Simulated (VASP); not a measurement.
# Ge2W in VASP: a series of runs

The runs below take Ge2W through single point, with r2SCAN.

Program: VASP 6.6.1. These are calculated values, not measurements. Logs are shortened: lines on timing, memory, paths and dates and some standing lists are left out, and cuts for length are marked.

**1. The cell of the first run**

The structure is tetragonal, space group I4/mmm (No. 139). Conventional cell: a = 3.323 Å, b = 3.323 Å, c = 8.181 Å, α = 90.00°, β = 90.00°, γ = 90.00°. Within 3.5 Å of Ge (site symmetry 4mm) lie 9 Ge at 2.65 to 3.32 Å and 5 W at 2.70 to 2.76 Å. Within 3.6 Å of W (site symmetry 4/mmm) lie 10 Ge at 2.70 to 2.76 Å and 4 W at 3.32 Å.

**2. Single point, r2SCAN**

POSCAR reads:

```
Ge2W
1.0
    3.3231473014      0.0000000000      0.0000000000
    0.0000000000      3.3231473014      0.0000000000
    0.0000000000      0.0000000000      8.1805430185
Ge W
4 2
Direct
    0.0000000000      0.0000000000      0.3377437930
    0.5000000000      0.5000000000      0.1622562070
    0.5000000000      0.5000000000      0.8377437930
    0.0000000000      0.0000000000      0.6622562070
    0.0000000000      0.0000000000      0.0000000000
    0.5000000000      0.5000000000      0.5000000000
```

INCAR.step1 reads:

```
SYSTEM = Ge2W
  PREC = Accurate
  ENCUT = 520
  ISMEAR = 0
  SIGMA = 0.1
  LREAL = .False.
  LASPH = .True.
  NELM = 80
  NBANDS = 51
  GGA = PE
  ALGO = Normal
  EDIFF = 1E-4
  LWAVE = .True.
  LCHARG = .False.
```

INCAR.step2 reads:

```
SYSTEM = Ge2W
  PREC = Accurate
  ENCUT = 520
  EDIFF = 1E-7
  ISMEAR = 0
  SIGMA = 0.1
  LREAL = .False.
  LASPH = .True.
  NELM = 80
  ALGO = Normal
  ISIF = 2
  LWAVE = .False.
  LCHARG = .False.
  METAGGA = R2SCAN
  LMIXTAU = .True.
  NBANDS = 51
  ISTART = 1
```

KPOINTS reads:

```
regular mesh
0
Gamma
  10 10 6
  0 0 0
```

Potentials or basis: VASP PAW PBE potentials, release 64 (Ge_d, W_sv).

On the command line:

```console
cat potpaw_PBE.64/Ge_d/POTCAR potpaw_PBE.64/W_sv/POTCAR > POTCAR
cp INCAR.step1 INCAR
mpirun -np 1 vasp_std > vasp.out
cp INCAR.step2 INCAR
mpirun -np 1 vasp_std > vasp.out
```

OUTCAR:

```text
SYSTEM = Ge2W
   PREC = Accurate
   ENCUT = 520
   EDIFF = 1E-7
   ISMEAR = 0
   LREAL = .False.
   LASPH = .True.
   NELM = 80
   ISIF = 2
   METAGGA = R2SCAN
   ISTART = 1

 ion  position               nearest neighbor table
   1  0.000  0.000  0.338-   4 2.65   6 2.70   6 2.70   6 2.70   6 2.70   2 2.75   2 2.75   2 2.75
                             2 2.75   5 2.76
   2  0.500  0.500  0.162-   3 2.65   5 2.70   5 2.70   5 2.70   5 2.70   1 2.75   1 2.75   1 2.75
                             1 2.75   6 2.76
   3  0.500  0.500  0.838-   2 2.65   5 2.70   5 2.70   5 2.70   5 2.70   4 2.75   4 2.75   4 2.75
                             4 2.75   6 2.76
   4  0.000  0.000  0.662-   1 2.65   6 2.70   6 2.70   6 2.70   6 2.70   3 2.75   3 2.75   3 2.75
                             3 2.75   5 2.76
   5  0.000  0.000  0.000-   2 2.70   3 2.70   2 2.70   3 2.70   2 2.70   3 2.70   2 2.70   3 2.70
                             1 2.76   4 2.76
   6  0.500  0.500  0.500-   1 2.70   4 2.70   1 2.70   4 2.70   1 2.70   4 2.70   1 2.70   4 2.70
                             3 2.76   2 2.76

  LATTYP: Found a simple tetragonal cell.
 ALAT       =     3.3231473014
 C/A-ratio  =     2.4616853472

  Lattice vectors:

 A1 = (   3.3231473014,   0.0000000000,   0.0000000000)
 A2 = (   0.0000000000,   3.3231473014,   0.0000000000)
 A3 = (   0.0000000000,   0.0000000000,   8.1805430185)

Analysis of symmetry for initial positions (statically):
=====================================================================
 Subroutine PRICEL returns following result:

  LATTYP: Found a body centered tetragonal cell.
 ALAT       =     3.3231473014
 C/A-ratio  =     2.4616853472

  Lattice vectors:

 A1 = (  -1.6615736507,   1.6615736507,   4.0902715093)
 A2 = (   1.6615736507,  -1.6615736507,   4.0902715092)
 A3 = (   1.6615736507,   1.6615736507,  -4.0902715093)

   2 primitive cells build up your supercell.

 Routine SETGRP: Setting up the symmetry group for a
 simple tetragonal supercell.

 Subroutine GETGRP returns: Found 16 space group operations
 (whereof 16 operations were pure point group operations)
 out of a pool of 16 trial point group operations.

The static configuration has the point symmetry D_4h.

Analysis of symmetry for dynamics (positions and initial velocities):
=====================================================================
 Subroutine PRICEL returns following result:

  LATTYP: Found a body centered tetragonal cell.
 ALAT       =     3.3231473014
 C/A-ratio  =     2.4616853472

  Lattice vectors:

 A1 = (  -1.6615736507,   1.6615736507,   4.0902715093)
 A2 = (   1.6615736507,  -1.6615736507,   4.0902715092)
 A3 = (   1.6615736507,   1.6615736507,  -4.0902715093)

   2 primitive cells build up your supercell.

 Routine SETGRP: Setting up the symmetry group for a
 simple tetragonal supercell.

 Subroutine GETGRP returns: Found 16 space group operations
 (whereof 16 operations were pure point group operations)
 out of a pool of 16 trial point group operations.

The dynamic configuration has the point symmetry D_4h.

 Subroutine INISYM returns: Found 16 space group operations
 (whereof 16 operations are pure point group operations),
 and found     2 'primitive' translations

----------------------------------------------------------------------------------------

                                     Primitive cell

  volume of cell :      45.1701

  direct lattice vectors                    reciprocal lattice vectors
    -1.661573651  1.661573651  4.090271509     0.000000000  0.300919553  0.122241274
     1.661573651 -1.661573651  4.090271509     0.300919553  0.000000000  0.122241274
     1.661573651  1.661573651 -4.090271509     0.300919553  0.300919553  0.000000000

  length of vectors
     4.717199912  4.717199912  4.717199912     0.324800718  0.324800718  0.425564513

  position of ions in fractional coordinates (direct lattice)
     0.337743793  0.337743793  0.000000000
     0.662256207  0.662256207  0.000000000
     0.000000000  0.000000000  0.000000000

  ion indices of the primitive-cell ions
   primitive index   ion index
                 1           1
                 2           4
                 3           5

----------------------------------------------------------------------------------------

 KPOINTS: regular mesh

Automatic generation of k-mesh.
 Grid dimensions read from file:
 generate k-points for:   10   10    6

 Generating k-lattice:

  Cartesian coordinates                     Fractional coordinates (reciprocal lattice)
     0.030091955  0.000000000  0.000000000     0.100000000  0.000000000  0.000000000
     0.000000000  0.030091955  0.000000000     0.000000000  0.100000000  0.000000000
     0.000000000  0.000000000  0.020373546     0.000000000  0.000000000  0.166666667

  Length of vectors
     0.030091955  0.030091955  0.020373546

  Shift w.r.t. Gamma in fractional coordinates (k-lattice)
     0.000000000  0.000000000  0.000000000

 Subroutine IBZKPT returns following result:
 ===========================================

 Found     84 irreducible k-points:

 Following reciprocal coordinates:
            Coordinates               Weight
  0.000000  0.000000  0.000000      1.000000
  0.100000  0.000000  0.000000      4.000000
  0.200000  0.000000  0.000000      4.000000
  0.300000  0.000000  0.000000      4.000000
  0.400000  0.000000  0.000000      4.000000
  0.500000  0.000000  0.000000      2.000000
[... 16 lines left out ...]
  0.100000  0.000000  0.166667      8.000000
  0.200000  0.000000  0.166667      8.000000
 [... further k-points ...]
   k-points           NKPTS =     84   k-points in BZ     NKDIM =     84   number of bands    NBANDS=     51
   number of dos      NEDOS =    301   number of ions     NIONS =      6
   total plane-waves  NPLWV =  50176
   dimension x,y,z NGX =    28 NGY =   28 NGZ =   64
   dimension x,y,z NGXF=    56 NGYF=   56 NGZF=  128
   ions per type =               4   2
   NGX,Y,Z   is equivalent  to a cutoff of  14.01, 14.01, 13.01 a.u.
   NGXF,Y,Z  is equivalent  to a cutoff of  28.01, 28.01, 26.01 a.u.
 SYSTEM =  Ge2W
   PREC   = accura    normal or accurate (medium, high low for compatibility)
   ISTART =      1    job   : 0-new  1-cont  2-samecut
   ICHARG =      0    charge: 1-file 2-atom 10-const
   ISPIN  =      1    spin polarized calculation?
   LNONCOLLINEAR =      F non collinear calculations
   LSORBIT =      F    spin-orbit coupling
   LASPH  =      T    aspherical Exc in radial PAW
   ENCUT  =  520.0 eV  38.22 Ry    6.18 a.u.   6.18  6.18 15.21*2*pi/ulx,y,z
   NELM   =     80;   NELMIN=  2; NELMDL=  0     # of ELM steps
   EDIFF  = 0.1E-06   stopping-criterion for ELM
   LREAL  =      F    real-space projection
   EDIFFG = 0.1E-05   stopping-criterion for IOM
   NSW    =      0    number of steps for IOM
   IBRION =     -1    ionic relax: 0-MD 1-quasi-New 2-CG
   NFREE  =      0    steps in history (QN), initial steepest desc. (CG)
   ISIF   =      2    stress and relaxation
   ISYM   =      2    0-nonsym 1-usesym 2-fastsym
   POTIM  = 0.5000    time-step for ionic-motion
   TEBEG  =    0.0;   TEEND  =   0.0 temperature during run
   PSTRESS=    0.0 pullay stress
   NELECT =      84.0000    total number of electrons
   NUPDOWN=      -1.0000    fix difference up-down
   EMIN   =  10.00;   EMAX   =-10.00  energy-range for DOS
   EFERMI =   0.00;   METHOD = LEGACY
   ISMEAR =     0;   SIGMA  =   0.10  broadening in eV -4-tet -1-fermi 0-gaus
   EFERMI_NEDOS =   21; number of points for ismear=-14 and -15
   IALGO  =     38    algorithm
   IMIX   =      4    mixing-type and parameters
     AMIX     =   0.40;   BMIX     =  1.00
     AMIX_MAG =   1.60;   BMIX_MAG =  1.00
  volume/ion in A,a.u.               =      15.06       101.61
  Fermi-wavevector in a.u.,A,eV,Ry     =   1.597868  3.019532 34.738139  2.553181
  Thomas-Fermi vector in A             =   2.695407
   LORBIT       =      0    0 simple, 1 ext, 2 COOP (PROOUT), +10 PAW based schemes
   METAGGA = R2SCAN    functional components
   LHFCALC =     F    Hartree Fock is set to
   AEXX    =    0.0000 exact exchange contribution
   IVDW    =     0    specifies the selected vdW correction
   LEPSILON=     F    determine dielectric tensor
   LRPA    =     F    only Hartree local field effects (RPA)
 non-spin polarized calculation
 Gauss-broadening in eV      SIGMA  =   0.10
  energy-cutoff  :      520.00
  volume of cell :       90.34
 maximum number of plane-waves:      2468
 NGX is ok and might be reduce to    28
   NGX = 13   NGY = 13   NGZ = 31

 number of electron      83.9999956 magnetization

 Free energy of the ion-electron system (eV)
  ---------------------------------------------------
  ext. energy  EPLUGINS =         0.00000000
  ---------------------------------------------------
  free energy    TOTEN  =      -157.46173382 eV

  energy without entropy =     -157.45286775  energy(sigma->0) =     -157.45730079

 E-fermi :  10.2431     XC(G=0): -14.3186

 val. band max:       10.2369601125   @ k =   0.0000   0.0000   0.1667
 cond. band min:      10.2431698779   @ k =   0.4000   0.0000   0.0000
 fundamental gap:      0.0062097655
 Fermi energy:        10.2430952508

 k-point     1 :       0.0000    0.0000    0.0000
  band No.  band energies     occupation
      1     -65.7810      2.00000
      2     -65.7810      2.00000
      3     -29.3737      2.00000
      4     -29.3642      2.00000
      5     -29.3572      2.00000
      6     -29.3572      2.00000
[... 43 lines left out ...]
     50      14.5326      0.00000
     51      15.4902      0.00000

 k-point     2 :       0.1000    0.0000    0.0000
  band No.  band energies     occupation
      1     -65.7805      2.00000
      2     -65.7805      2.00000
      3     -29.3727      2.00000
      4     -29.3725      2.00000
      5     -29.3717      2.00000
      6     -29.3626      2.00000
[... 1180 lines left out ...]
 k-point    24 :       0.2000    0.0000    0.1667
  band No.  band energies     occupation
      1     -65.7792      2.00000
      2     -65.7792      2.00000
      3     -29.4129      2.00000
      4     -29.4128      2.00000
      5     -29.3658      2.00000
      6     -29.3591      2.00000
[... 43 lines left out ...]
     50      15.6154      0.00000
     51      16.1220      0.00000

 [... further k-points ...]

------------------------ aborting loop because EDIFF is reached ----------------------------------------

  FORCE on cell =-STRESS in cart. coord.  units (eV):
  Direction    XX          YY          ZZ          XY          YZ          ZX
  --------------------------------------------------------------------------------------
  -------------------------------------------------------------------------------------
  Total        0.1318970      0.1318970      0.1248957      0.0000000      0.0000000      0.0000000
  in kB        2.3391832      2.3391832      2.2150161      0.0000000      0.0000000      0.0000000
  external PRESSURE =       2.2977941 kB  Pullay stress =       0.0000000 kB

 VOLUME and BASIS-vectors are now :
 -----------------------------------------------------------------------------
  energy-cutoff  :      520.00
  volume of cell :       90.34
      direct lattice vectors                 reciprocal lattice vectors
     3.323147301  0.000000000  0.000000000     0.300919553  0.000000000  0.000000000
     0.000000000  3.323147301  0.000000000     0.000000000  0.300919553  0.000000000
     0.000000000  0.000000000  8.180543018     0.000000000  0.000000000  0.122241274

 POSITION                                       TOTAL-FORCE (eV/Angst)
 -----------------------------------------------------------------------------------
      0.00000      0.00000      2.76293         0.000000      0.000000      0.000308
      1.66157      1.66157      1.32734         0.000000     -0.000000     -0.000308
      1.66157      1.66157      6.85320        -0.000000     -0.000000      0.000308
      0.00000      0.00000      5.41762        -0.000000      0.000000     -0.000308
      0.00000      0.00000      0.00000         0.000000     -0.000000      0.000000
      1.66157      1.66157      4.09027         0.000000     -0.000000      0.000000
 -----------------------------------------------------------------------------------
    total drift:                                0.000000      0.000000      0.000000

  FREE ENERGIE OF THE ION-ELECTRON SYSTEM (eV)
  ---------------------------------------------------
  free  energy   TOTEN  =      -157.4617338235 eV

  energy  without entropy=     -157.4528677520  energy(sigma->0) =     -157.45730079
```

It took 10 min on 1 thread of Intel Xeon 6975P-C (Granite Rapids), shared host; peak memory 0.43 GiB.

What came out:

```yaml
Free_energy: -157.4617 eV
Pressure: 0.2 GPa
Band_gap_on_the_k_mesh: zero (bands 42 and 43 overlap by 1.15 eV)
```

Levels at points of the mesh, in eV from the Fermi level:
```
           k point  band 38  band 39  band 40  band 41  band 42  band 43  band 44  band 45  band 46  band 47
(0.00, 0.00, 0.00)    -1.98    -0.90    -0.90    -0.54    -0.54     0.60     0.65     2.45     3.06     3.30
(0.50, 0.00, 0.00)    -2.75    -2.65    -2.65    -0.30    -0.30     2.33     2.33     2.74     2.74     3.31
(0.50, 0.50, 0.00)    -4.79    -3.13    -3.13    -1.81    -1.81     2.69     2.69     2.73     2.73     2.83
(0.00, 0.00, 0.50)    -2.24    -2.24    -2.24     0.46     0.46     0.62     0.62     1.53     1.53     1.53
(0.50, 0.00, 0.50)    -2.69    -2.46    -2.46    -0.09    -0.09     2.44     2.44     3.29     3.29     3.33
(0.50, 0.50, 0.50)    -3.19    -2.43    -2.43    -2.43    -2.43    -0.41    -0.41     2.69     2.69     3.46
```

Caveat: the PAW data sets were made with another functional, which shifts forces and pressure a little; spin-orbit coupling is left out, which moves the levels of the heavy elements.

**3. Single point, r2SCAN (uniaxial strain along a: +1.0 %, then relaxed in part)**

POSCAR reads:

```
Ge2W
1.0
    3.3563787744      0.0000000000      0.0000000000
    0.0000000000      3.3123258591      0.0000000000
    0.0000000000      0.0000000000      8.1700918128
Ge W
4 2
Direct
    0.0000000000      0.0000000000      0.3378167346
    0.5000000000      0.5000000000      0.1621832654
    0.5000000000      0.5000000000      0.8378167346
    0.0000000000      0.0000000000      0.6621832654
    0.0000000000      0.0000000000      0.0000000000
    0.5000000000      0.5000000000      0.5000000000
```

INCAR.step1 reads:

```
ALGO = Normal ; EDIFF = 1E-4
ENCUT = 520 ; GGA = PE
ISMEAR = 0 ; LASPH = T
LCHARG = F ; LREAL = F
LWAVE = T ; NBANDS = 51
NELM = 100 ; PREC = Accurate
SIGMA = 0.1
```

INCAR.step2 reads:

```
ALGO = Normal ; EDIFF = 1E-7
ENCUT = 520 ; ISIF = 2
ISMEAR = 0 ; ISTART = 1
LASPH = T ; LCHARG = F
LMIXTAU = T ; LREAL = F
LWAVE = F ; METAGGA = R2SCAN
NBANDS = 51 ; NELM = 100
PREC = Accurate ; SIGMA = 0.1
```

KPOINTS reads:

```
k-points
0
Gamma
  10 10 6
```

Potentials or basis: VASP PAW PBE potentials, release 64 (Ge_d, W_sv).

On the command line:

```console
cat potpaw_PBE.64/Ge_d/POTCAR potpaw_PBE.64/W_sv/POTCAR > POTCAR
cp INCAR.step1 INCAR
mpirun -np 1 vasp_std > vasp.out
cp INCAR.step2 INCAR
mpirun -np 1 vasp_std > vasp.out
```

Wall time 53 min (1 thread of Oxide Virtual Turin-like, shared host); peak memory 0.56 GiB.

The run converged. Its results:

```
Free energy            : -157.4549 eV
Pressure               : -0.8 GPa
Largest force          : 0.005 eV/Å
Band gap on the k mesh : zero (bands 42 and 43 overlap by 1.13 eV)
```

Forces on the atoms (eV/Å):
```
Ge   0.000  0.000 -0.005
Ge   0.000  0.000  0.005
Ge   0.000  0.000 -0.005
Ge   0.000  0.000  0.005
W    0.000  0.000  0.000
W    0.000  0.000  0.000
```

Stress tensor (GPa, compression positive):
```
-2.59  0.00  0.00
 0.00  0.19  0.00
 0.00  0.00  0.14
```

Levels at points of the mesh, in eV from the Fermi level:
| k point | band 39 | band 40 | band 41 | band 42 | band 43 | band 44 | band 45 | band 46 |
| --- | --- | --- | --- | --- | --- | --- | --- | --- |
| (0.00, 0.00, 0.00) | -1.08 | -0.76 | -0.61 | -0.45 | 0.58 | 0.63 | 2.39 | 3.04 |
| (0.50, 0.00, 0.00) | -2.55 | -2.55 | -0.26 | -0.26 | 2.20 | 2.20 | 2.78 | 2.78 |
| (0.00, 0.50, 0.00) | -2.67 | -2.67 | -0.38 | -0.38 | 2.39 | 2.39 | 2.63 | 2.63 |
| (0.50, 0.50, 0.00) | -3.07 | -3.07 | -1.81 | -1.81 | 2.60 | 2.60 | 2.75 | 2.75 |
| (0.00, 0.00, 0.50) | -2.12 | -2.12 | 0.41 | 0.41 | 0.60 | 0.60 | 1.39 | 1.39 |
| (0.50, 0.00, 0.50) | -2.45 | -2.45 | -0.04 | -0.04 | 2.27 | 2.27 | 3.29 | 3.29 |
| (0.00, 0.50, 0.50) | -2.42 | -2.42 | -0.15 | -0.15 | 2.52 | 2.52 | 3.18 | 3.18 |
| (0.50, 0.50, 0.50) | -2.44 | -2.44 | -2.37 | -2.37 | -0.39 | -0.39 | 2.63 | 2.63 |

Caveat: the cell differs from its parent crystal (uniaxial strain along a: +1.0 %, then relaxed in part); the PAW data sets were made with another functional, which shifts forces and pressure a little; spin-orbit coupling is left out, which moves the levels of the heavy elements.

The gap in the log of VASP goes by the Fermi energy; the results here count the filled bands.